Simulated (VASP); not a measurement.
# ThRh2 in VASP: a series of runs, part 2 of 2

VASP 6.6.1.

## Step 3: Single point, r2SCAN

File POSCAR:

```
ThRh2
1.0
    4.6608178900      0.0000000000      0.0000000000
   -2.3304089500      4.0363850900      0.0000000000
    0.0000000000      0.0000000000      5.8892036800
Rh Th
4 2
Direct
    0.0000000000      0.0000000000      0.0000000000
    0.0000000000      0.0000000000      0.5000000000
    0.3333000000      0.6667000000      0.7500000000
    0.6666000000      0.3333000000      0.2500000000
    0.3333000000      0.6667000000      0.2500000000
    0.6666000000      0.3333000000      0.7500000000
```

File INCAR.step1:

```
ALGO = Normal
EDIFF = 1E-4
ENCUT = 520
GGA = PE
ISMEAR = 0
LASPH = T
LCHARG = F
LREAL = F
LWAVE = T
NBANDS = 51
NELM = 100
PREC = Accurate
SIGMA = 0.1265
```

File INCAR.step2:

```
ALGO = Normal
EDIFF = 1E-6
ENCUT = 520
ISIF = 2
ISMEAR = 0
ISTART = 1
LASPH = T
LCHARG = F
LMIXTAU = T
LREAL = F
LWAVE = F
METAGGA = R2SCAN
NBANDS = 51
NELM = 100
PREC = Accurate
SIGMA = 0.1265
```

File KPOINTS:

```
k-points
0
Gamma
  5 5 3
```

Potentials or basis: VASP PAW PBE potentials, release 64 (Rh_pv, Th).

Launch:

```console
$ cat potpaw_PBE.64/Rh_pv/POTCAR potpaw_PBE.64/Th/POTCAR > POTCAR
$ cp INCAR.step1 INCAR
$ mpirun -np 1 vasp_std > vasp.out
$ cp INCAR.step2 INCAR
$ mpirun -np 1 vasp_std > vasp.out
```

OUTCAR:

```text
EDIFF = 1E-6
   ENCUT = 520
   ISIF = 2
   ISMEAR = 0
   ISTART = 1
   LASPH = T
   LREAL = F
   METAGGA = R2SCAN
   NELM = 100
   PREC = Accurate

 ion  position               nearest neighbor table
   1  0.000  0.000  0.000-   2 2.94   2 2.94   4 3.07   6 3.07   5 3.07   3 3.07   4 3.07   6 3.07
                             3 3.07   5 3.07   3 3.07   5 3.07   6 3.07   4 3.07
   2  0.000  0.000  0.500-   1 2.94   1 2.94   4 3.07   6 3.07   5 3.07   3 3.07   4 3.07   6 3.07
                             3 3.07   5 3.07   3 3.07   5 3.07   6 3.07   4 3.07
   3  0.333  0.667  0.750-   6 2.69   6 2.69   6 2.69   5 2.94   5 2.94   1 3.07   2 3.07   2 3.07
                             1 3.07   2 3.07   1 3.07
   4  0.667  0.333  0.250-   5 2.69   5 2.69   5 2.69   6 2.94   6 2.94   1 3.07   2 3.07   1 3.07
                             2 3.07   1 3.07   2 3.07
   5  0.333  0.667  0.250-   4 2.69   4 2.69   4 2.69   3 2.94   3 2.94   1 3.07   2 3.07   2 3.07
                             1 3.07   2 3.07   1 3.07
   6  0.667  0.333  0.750-   3 2.69   3 2.69   3 2.69   4 2.94   4 2.94   1 3.07   2 3.07   1 3.07
                             2 3.07   1 3.07   2 3.07

  LATTYP: Found a hexagonal cell.
 ALAT       =     4.6608178900
 C/A-ratio  =     1.2635558434

  Lattice vectors:

 A1 = (   4.6608178900,   0.0000000000,   0.0000000000)
 A2 = (  -2.3304089500,   4.0363850900,   0.0000000000)
 A3 = (   0.0000000000,   0.0000000000,   5.8892036800)

Analysis of symmetry for initial positions (statically):
=====================================================================
 Subroutine PRICEL returns:
 Original cell was already a primitive cell.

 Routine SETGRP: Setting up the symmetry group for a
 hexagonal supercell.

 Subroutine GETGRP returns: Found  4 space group operations
 (whereof  2 operations were pure point group operations)
 out of a pool of 24 trial point group operations.

The static configuration has the point symmetry C_2 .
 The point group associated with its full space group is C_2v.

Analysis of symmetry for dynamics (positions and initial velocities):
=====================================================================
 Subroutine PRICEL returns:
 Original cell was already a primitive cell.

 Routine SETGRP: Setting up the symmetry group for a
 hexagonal supercell.

 Subroutine GETGRP returns: Found  4 space group operations
 (whereof  2 operations were pure point group operations)
 out of a pool of 24 trial point group operations.

The dynamic configuration has the point symmetry C_2 .
 The point group associated with its full space group is C_2v.

 Subroutine INISYM returns: Found  4 space group operations
 (whereof  2 operations are pure point group operations),
 and found     1 'primitive' translations

----------------------------------------------------------------------------------------

                                     Primitive cell

  volume of cell :     110.7927

  direct lattice vectors                    reciprocal lattice vectors
     4.660817890  0.000000000  0.000000000     0.214554618  0.123873216  0.000000000
    -2.330408950  4.036385090  0.000000000     0.000000000  0.247746431  0.000000000
     0.000000000  0.000000000  5.889203680     0.000000000  0.000000000  0.169802244

  length of vectors
[... 47 lines left out ...]
  0.000000  0.000000  0.000000      1.000000
  0.200000  0.000000  0.000000      4.000000
  0.000000  0.200000  0.000000      2.000000
  0.400000  0.000000  0.000000      4.000000
  0.000000  0.400000  0.000000      2.000000
  0.200000  0.200000  0.000000      4.000000
[... 10 lines left out ...]
  0.400000  0.200000  0.333333      8.000000
 -0.200000 -0.400000  0.333333      4.000000
   k-points           NKPTS =     18   k-points in BZ     NKDIM =     18   number of bands    NBANDS=     51
   number of dos      NEDOS =    301   number of ions     NIONS =      6
   total plane-waves  NPLWV =  62208
   dimension x,y,z NGX =    36 NGY =   36 NGZ =   48
   dimension x,y,z NGXF=    72 NGYF=   72 NGZF=   96
   ions per type =               4   2
   NGX,Y,Z   is equivalent  to a cutoff of  12.84, 12.84, 13.55 a.u.
   NGXF,Y,Z  is equivalent  to a cutoff of  25.68, 25.68, 27.10 a.u.
 SYSTEM =  unknown system
   PREC   = accura    normal or accurate (medium, high low for compatibility)
   ISTART =      1    job   : 0-new  1-cont  2-samecut
   ICHARG =      0    charge: 1-file 2-atom 10-const
   ISPIN  =      1    spin polarized calculation?
   LNONCOLLINEAR =      F non collinear calculations
   LSORBIT =      F    spin-orbit coupling
   LASPH  =      T    aspherical Exc in radial PAW
   ENCUT  =  520.0 eV  38.22 Ry    6.18 a.u.   8.67  8.67 10.95*2*pi/ulx,y,z
   NELM   =    100;   NELMIN=  2; NELMDL=  0     # of ELM steps
   EDIFF  = 0.1E-05   stopping-criterion for ELM
   LREAL  =      F    real-space projection
   EDIFFG = 0.1E-04   stopping-criterion for IOM
   NSW    =      0    number of steps for IOM
   IBRION =     -1    ionic relax: 0-MD 1-quasi-New 2-CG
   NFREE  =      0    steps in history (QN), initial steepest desc. (CG)
   ISIF   =      2    stress and relaxation
   ISYM   =      2    0-nonsym 1-usesym 2-fastsym
   POTIM  = 0.5000    time-step for ionic-motion
   TEBEG  =    0.0;   TEEND  =   0.0 temperature during run
   PSTRESS=    0.0 pullay stress
   NELECT =      84.0000    total number of electrons
   NUPDOWN=      -1.0000    fix difference up-down
   EMIN   =  10.00;   EMAX   =-10.00  energy-range for DOS
   EFERMI =   0.00;   METHOD = LEGACY
   ISMEAR =     0;   SIGMA  =   0.13  broadening in eV -4-tet -1-fermi 0-gaus
   EFERMI_NEDOS =   21; number of points for ismear=-14 and -15
   IALGO  =     38    algorithm
   IMIX   =      4    mixing-type and parameters
     AMIX     =   0.40;   BMIX     =  1.00
     AMIX_MAG =   1.60;   BMIX_MAG =  1.00
  volume/ion in A,a.u.               =      18.47       124.61
  Fermi-wavevector in a.u.,A,eV,Ry     =   1.492786  2.820956 30.319351  2.228409
  Thomas-Fermi vector in A             =   2.605269
   LORBIT       =      0    0 simple, 1 ext, 2 COOP (PROOUT), +10 PAW based schemes
   METAGGA = R2SCAN    functional components
   LHFCALC =     F    Hartree Fock is set to
   AEXX    =    0.0000 exact exchange contribution
   IVDW    =     0    specifies the selected vdW correction
   LEPSILON=     F    determine dielectric tensor
   LRPA    =     F    only Hartree local field effects (RPA)
 non-spin polarized calculation
 Gauss-broadening in eV      SIGMA  =   0.13
  energy-cutoff  :      520.00
  volume of cell :      110.79
 maximum number of plane-waves:      2995
   NGX = 17   NGY = 17   NGZ = 21

 number of electron      83.9999977 magnetization

 Free energy of the ion-electron system (eV)
  ---------------------------------------------------
  ext. energy  EPLUGINS =         0.00000000
  ---------------------------------------------------
  free energy    TOTEN  =      -248.49897201 eV

  energy without entropy =     -248.48734612  energy(sigma->0) =     -248.49315906

 E-fermi :  10.3086     XC(G=0): -13.6890

 val. band max:       10.1653125216   @ k =   0.0000   0.0000   0.0000
 cond. band min:      10.3331399328   @ k =   0.2000   0.0000   0.0000
 fundamental gap:      0.1678274112
 Fermi energy:        10.3086164408

 k-point     1 :       0.0000    0.0000    0.0000
  band No.  band energies     occupation
      1     -37.4528      2.00000
      2     -37.4526      2.00000
      3     -37.4482      2.00000
      4     -37.4479      2.00000
      5     -37.3518      2.00000
      6     -37.3438      2.00000
[... 961 lines left out ...]
     50      13.6535      0.00000
     51      13.6815      0.00000

------------------------ aborting loop because EDIFF is reached ----------------------------------------

  FORCE on cell =-STRESS in cart. coord.  units (eV):
  Direction    XX          YY          ZZ          XY          YZ          ZX
  --------------------------------------------------------------------------------------
  -------------------------------------------------------------------------------------
  Total        3.5933822      3.5988846      2.6847733     -0.0000000      0.0000000      0.0000000
  in kB       51.9640137     52.0435844     38.8245924     -0.0000001      0.0000000      0.0000000
  external PRESSURE =      47.6107302 kB  Pullay stress =       0.0000000 kB

 VOLUME and BASIS-vectors are now :
 -----------------------------------------------------------------------------
  energy-cutoff  :      520.00
  volume of cell :      110.79
      direct lattice vectors                 reciprocal lattice vectors
     4.660817890  0.000000000  0.000000000     0.214554618  0.123873216  0.000000000
    -2.330408950  4.036385090  0.000000000     0.000000000  0.247746431  0.000000000
     0.000000000  0.000000000  5.889203680     0.000000000  0.000000000  0.169802244

 POSITION                                       TOTAL-FORCE (eV/Angst)
 -----------------------------------------------------------------------------------
      0.00000      0.00000      0.00000        -0.000802      0.000000     -0.000000
      0.00000      0.00000      2.94460        -0.000802      0.000000     -0.000000
     -0.00023      2.69106      4.41690         0.000222     -0.001068     -0.000000
      2.33018      1.34533      1.47230         0.000222      0.001068     -0.000000
     -0.00023      2.69106      1.47230         0.000580     -0.001501     -0.000000
      2.33018      1.34533      4.41690         0.000580      0.001501      0.000000
 -----------------------------------------------------------------------------------
    total drift:                               -0.000013      0.000000      0.000000

  FREE ENERGIE OF THE ION-ELECTRON SYSTEM (eV)
  ---------------------------------------------------
  free  energy   TOTEN  =      -248.4989720053 eV

  energy  without entropy=     -248.4873461156  energy(sigma->0) =     -248.49315906
```

Run time: 3.7 min. Hardware: 1 thread of Intel Xeon 6975P-C (Granite Rapids), shared host; peak memory 0.31 GiB.

Results:

```yaml
Free_energy: -248.4990 eV
Pressure: 4.8 GPa
Band_gap_on_the_k_mesh: zero (bands 42 and 43 overlap by 0.19 eV)
```

Caveat: the cell stands under pressure; the PAW data sets were made with another functional, which shifts forces and pressure a little; spin-orbit coupling is left out, which moves the levels of the heavy elements.

## Step 4: Single point, r2SCAN

POSCAR is that of step 3.

File INCAR.step1:

```
SYSTEM = ThRh2
ALGO = Normal
EDIFF = 1E-4
ENCUT = 520
GGA = PE
ISMEAR = 0
LASPH = .True.
LCHARG = .False.
LREAL = .False.
LWAVE = .True.
NBANDS = 51
NELM = 100
PREC = Accurate
SIGMA = 0.1265
```

File INCAR.step2:

```
SYSTEM = ThRh2
ALGO = Normal
EDIFF = 1E-7
ENCUT = 520
ISIF = 2
ISMEAR = 0
ISTART = 1
LASPH = .True.
LCHARG = .False.
LMIXTAU = .True.
LREAL = .False.
LWAVE = .False.
METAGGA = R2SCAN
NBANDS = 51
NELM = 100
PREC = Accurate
SIGMA = 0.1265
```

File KPOINTS:

```
k-points
0
Gamma
  5 5 3
  0 0 0
```

Launch:

```console
$ cat potpaw_PBE.64/Rh_pv/POTCAR potpaw_PBE.64/Th/POTCAR > POTCAR
$ cp INCAR.step1 INCAR
$ mpirun -np 1 vasp_std > vasp.out
$ cp INCAR.step2 INCAR
$ mpirun -np 1 vasp_std > vasp.out
```

Wall time 4.1 min (1 thread of Intel Xeon 6975P-C (Granite Rapids), shared host); peak memory 0.31 GiB.

The run converged. Its results:

| Property | Result |
| --- | --- |
| Free energy | -248.4990 eV |
| Pressure | 4.8 GPa |
| Band gap on the k mesh | zero (bands 42 and 43 overlap by 0.19 eV) |

Stress tensor (GPa, compression positive):
```
5.20 0.00 0.00
0.00 5.20 0.00
0.00 0.00 3.88
```

Levels at points of the mesh, in eV from the Fermi level:
```csv
k point,band 39,band 40,band 41,band 42,band 43,band 44,band 45,band 46
"(0.00, 0.00, 0.00)",-1.44,-1.44,-0.39,-0.39,-0.14,-0.14,2.20,2.27
```

Caveat: the cell stands under pressure; the PAW data sets were made with another functional, which shifts forces and pressure a little; spin-orbit coupling is left out, which moves the levels of the heavy elements.

## Step 5: Single point, r2SCAN

POSCAR is that of step 4.

File INCAR.step1:

```
PREC = Accurate ; ENCUT = 520
ISMEAR = 0 ; SIGMA = 0.1265
LREAL = F ; LASPH = T
NELM = 100 ; NBANDS = 51
GGA = PE ; ALGO = Normal
EDIFF = 1E-4 ; LWAVE = T
LCHARG = F ; ISYM = 0
```

File INCAR.step2:

```
PREC = Accurate ; ENCUT = 520
EDIFF = 1E-6 ; ISMEAR = 0
SIGMA = 0.1265 ; LREAL = F
LASPH = T ; NELM = 100
ALGO = Normal ; ISIF = 2
LWAVE = F ; LCHARG = F
METAGGA = R2SCAN ; LMIXTAU = T
NBANDS = 51 ; ISTART = 1
ISYM = 0
```

File KPOINTS:

```
Automatic mesh
0
Gamma
  5 5 3
  0.5 0.5 0.5
```

Potentials or basis: VASP PAW PBE potentials, release 64 (Rh_pv, Th).

Launch:

```console
$ cat potpaw_PBE.64/Rh_pv/POTCAR potpaw_PBE.64/Th/POTCAR > POTCAR
$ cp INCAR.step1 INCAR
$ mpirun -np 1 vasp_std > vasp.out
$ cp INCAR.step2 INCAR
$ mpirun -np 1 vasp_std > vasp.out
```

OUTCAR:

```text
PREC = Accurate
   ENCUT = 520
   EDIFF = 1E-6
   ISMEAR = 0
   LREAL = F
   LASPH = T
   NELM = 100
   ISIF = 2
   METAGGA = R2SCAN
   ISTART = 1
   ISYM = 0

 ion  position               nearest neighbor table
   1  0.000  0.000  0.000-   2 2.94   2 2.94   4 3.07   6 3.07   5 3.07   3 3.07   4 3.07   6 3.07
                             3 3.07   5 3.07   3 3.07   5 3.07   6 3.07   4 3.07
   2  0.000  0.000  0.500-   1 2.94   1 2.94   4 3.07   6 3.07   5 3.07   3 3.07   4 3.07   6 3.07
                             3 3.07   5 3.07   3 3.07   5 3.07   6 3.07   4 3.07
   3  0.333  0.667  0.750-   6 2.69   6 2.69   6 2.69   5 2.94   5 2.94   1 3.07   2 3.07   2 3.07
                             1 3.07   2 3.07   1 3.07
   4  0.667  0.333  0.250-   5 2.69   5 2.69   5 2.69   6 2.94   6 2.94   1 3.07   2 3.07   1 3.07
                             2 3.07   1 3.07   2 3.07
   5  0.333  0.667  0.250-   4 2.69   4 2.69   4 2.69   3 2.94   3 2.94   1 3.07   2 3.07   2 3.07
                             1 3.07   2 3.07   1 3.07
   6  0.667  0.333  0.750-   3 2.69   3 2.69   3 2.69   4 2.94   4 2.94   1 3.07   2 3.07   1 3.07
                             2 3.07   1 3.07   2 3.07

IMPORTANT INFORMATION: All symmetrisations will be switched off!
NOSYMM: (Re-)initialisation of all symmetry stuff for point group C_1.

----------------------------------------------------------------------------------------
[... 161 lines left out ...]
      4     -37.4467      2.00000
      5     -37.3472      2.00000
      6     -37.3387      2.00000
[... 1285 lines left out ...]
     50      13.4863      0.00000
     51      13.6134      0.00000

 [... further k-points ...]

------------------------ aborting loop because EDIFF is reached ----------------------------------------

  FORCE on cell =-STRESS in cart. coord.  units (eV):
  Direction    XX          YY          ZZ          XY          YZ          ZX
  --------------------------------------------------------------------------------------
  -------------------------------------------------------------------------------------
  Total        3.6867911      3.6921528      2.7844569     -0.0000486     -0.0000028     -0.0000002
  in kB       53.3148031     53.3923384     40.2661201     -0.0007028     -0.0000411     -0.0000031
  external PRESSURE =      48.9910872 kB  Pullay stress =       0.0000000 kB

 VOLUME and BASIS-vectors are now :
 -----------------------------------------------------------------------------
  energy-cutoff  :      520.00
  volume of cell :      110.79
      direct lattice vectors                 reciprocal lattice vectors
     4.660817890  0.000000000  0.000000000     0.214554618  0.123873216  0.000000000
    -2.330408950  4.036385090  0.000000000     0.000000000  0.247746431  0.000000000
     0.000000000  0.000000000  5.889203680     0.000000000  0.000000000  0.169802244

 POSITION                                       TOTAL-FORCE (eV/Angst)
 -----------------------------------------------------------------------------------
      0.00000      0.00000      0.00000        -0.000830     -0.000000      0.000096
      0.00000      0.00000      2.94460        -0.000830     -0.000001     -0.000100
     -0.00023      2.69106      4.41690         0.000232     -0.001018      0.000095
      2.33018      1.34533      1.47230         0.000210      0.001019     -0.000081
     -0.00023      2.69106      1.47230         0.000604     -0.001434     -0.000098
      2.33018      1.34533      4.41690         0.000613      0.001435      0.000089
 -----------------------------------------------------------------------------------
    total drift:                               -0.000020     -0.000001      0.000001

  FREE ENERGIE OF THE ION-ELECTRON SYSTEM (eV)
  ---------------------------------------------------
  free  energy   TOTEN  =      -248.4647983058 eV

  energy  without entropy=     -248.4516057423  energy(sigma->0) =     -248.45820202
```

OSZICAR.step1:

```text
N       E                     dE             d eps       ncg     rms          rms(c)
DAV:   1     0.111748438059E+04    0.11175E+04   -0.45463E+04 12284   0.178E+03
DAV:   2     0.875394043369E+02   -0.10299E+04   -0.99963E+03 12535   0.530E+02
DAV:   3    -0.450425523051E+02   -0.13258E+03   -0.12926E+03 17833   0.147E+02
DAV:   4    -0.507836335313E+02   -0.57411E+01   -0.56735E+01 16648   0.332E+01
DAV:   5    -0.509650801386E+02   -0.18145E+00   -0.18109E+00 19248   0.579E+00    0.591E+01
DAV:   6    -0.493332537602E+02    0.16318E+01   -0.96114E+00 13882   0.170E+01    0.307E+01
DAV:   7    -0.526490552498E+02   -0.33158E+01   -0.30665E+01 17832   0.351E+01    0.372E+01
DAV:   8    -0.485614539955E+02    0.40876E+01   -0.19333E+01 15667   0.199E+01    0.465E+00
DAV:   9    -0.486035829676E+02   -0.42129E-01   -0.12548E+00 15056   0.496E+00    0.240E+00
DAV:  10    -0.485738212089E+02    0.29762E-01   -0.28954E-01 16327   0.272E+00    0.970E-01
DAV:  11    -0.485694093536E+02    0.44119E-02   -0.45388E-02 15752   0.137E+00    0.270E-01
DAV:  12    -0.485693285467E+02    0.80807E-04   -0.47372E-03 15329   0.363E-01    0.102E-01
DAV:  13    -0.485692931535E+02    0.35393E-04   -0.76408E-04 12896   0.223E-01
   1 F= -.48569293E+02 E0= -.48562520E+02  d E =-.135456E-01
```

It took 16 min on 1 thread of Intel Xeon 6975P-C (Granite Rapids), shared host; peak memory 0.64 GiB.

Results:

| Property | Result |
| --- | --- |
| Free energy | -248.4648 eV |
| Pressure | 4.9 GPa |

Stress tensor (GPa, compression positive):
```
5.33 0.00 0.00
0.00 5.34 0.00
0.00 0.00 4.03
```

Levels at points of the mesh, in eV from the Fermi level:
```csv
k point,band 39,band 40,band 41,band 42,band 43,band 44,band 45,band 46
"(0.50, 0.50, 0.50)",-1.48,-1.48,-1.13,-1.13,0.44,0.44,1.57,1.57
"(0.50, 0.00, 0.50)",-1.48,-1.48,-1.13,-1.13,0.44,0.44,1.57,1.57
"(0.00, 0.50, 0.50)",-1.48,-1.48,-1.13,-1.13,0.44,0.44,1.57,1.57
```

Caveat: the cell stands under pressure; the PAW data sets were made with another functional, which shifts forces and pressure a little; spin-orbit coupling is left out, which moves the levels of the heavy elements.

The gap in the log of VASP goes by the Fermi energy; the results here count the filled bands.